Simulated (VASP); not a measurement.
Set up this calculation in VASP 6.6.1, as the native input.

* Task: single point
* Functional: PBE
* Potentials or basis: VASP PAW PBE potentials, release 64 (Cs_sv, Sb)
* Cutoff: 520 eV
* k mesh: 4 × 4 × 4
* Occupations: gaussian, width 0.1 eV
* Spin: no spin polarisation
* Dipole correction: no
* Further INCAR settings: ALGO = Fast; EDIFF = 1e-06; NBANDS = 24

The structure of Cs3Sb lies in POSCAR:

```
Cs3Sb
1.0
    0.0000000000      4.6227803200      4.6227803200
    4.6227803200      0.0000000000      4.6227803200
    4.6227803200      4.6227803200      0.0000000000
Cs Sb
3 1
Direct
    0.7500000000      0.7500000000      0.7500000000
    0.2500000000      0.2500000000      0.2500000000
    0.5000000000      0.5000000000      0.5000000000
    0.0000000000      0.0000000000      0.0000000000
```

The cell comes from a database or a generator and needn't be the stable form of this composition.

These files were run (other wordings do the same):

INCAR

```
PREC = Accurate
ENCUT = 520
EDIFF = 1E-6
ISMEAR = 0
SIGMA = 0.1
LREAL = False
LASPH = True
NELM = 100
ALGO = Fast
ISIF = 2
LWAVE = False
LCHARG = True
GGA = PE
LELF = True
LVHAR = True
NBANDS = 24
```

KPOINTS

```
Automatic mesh
0
Gamma
  4 4 4
```

Potentials or basis: VASP PAW PBE potentials, release 64 (Cs_sv, Sb).

The run is started by

```bash
$ cat potpaw_PBE.64/Cs_sv/POTCAR potpaw_PBE.64/Sb/POTCAR > POTCAR
$ mpirun -np 1 vasp_std > vasp.out
```

It gave:

- Pressure: 0.4 GPa
- Band gap on the k mesh: 0.71 eV, indirect (least direct gap 1.10 eV)

Caveat: spin-orbit coupling is left out, which moves the levels of the heavy elements.

Wall time 46 s on 1 thread of Intel(R) Xeon(R) Platinum 8488C (Sapphire Rapids), with other jobs on the host, peak memory 0.35 GiB.
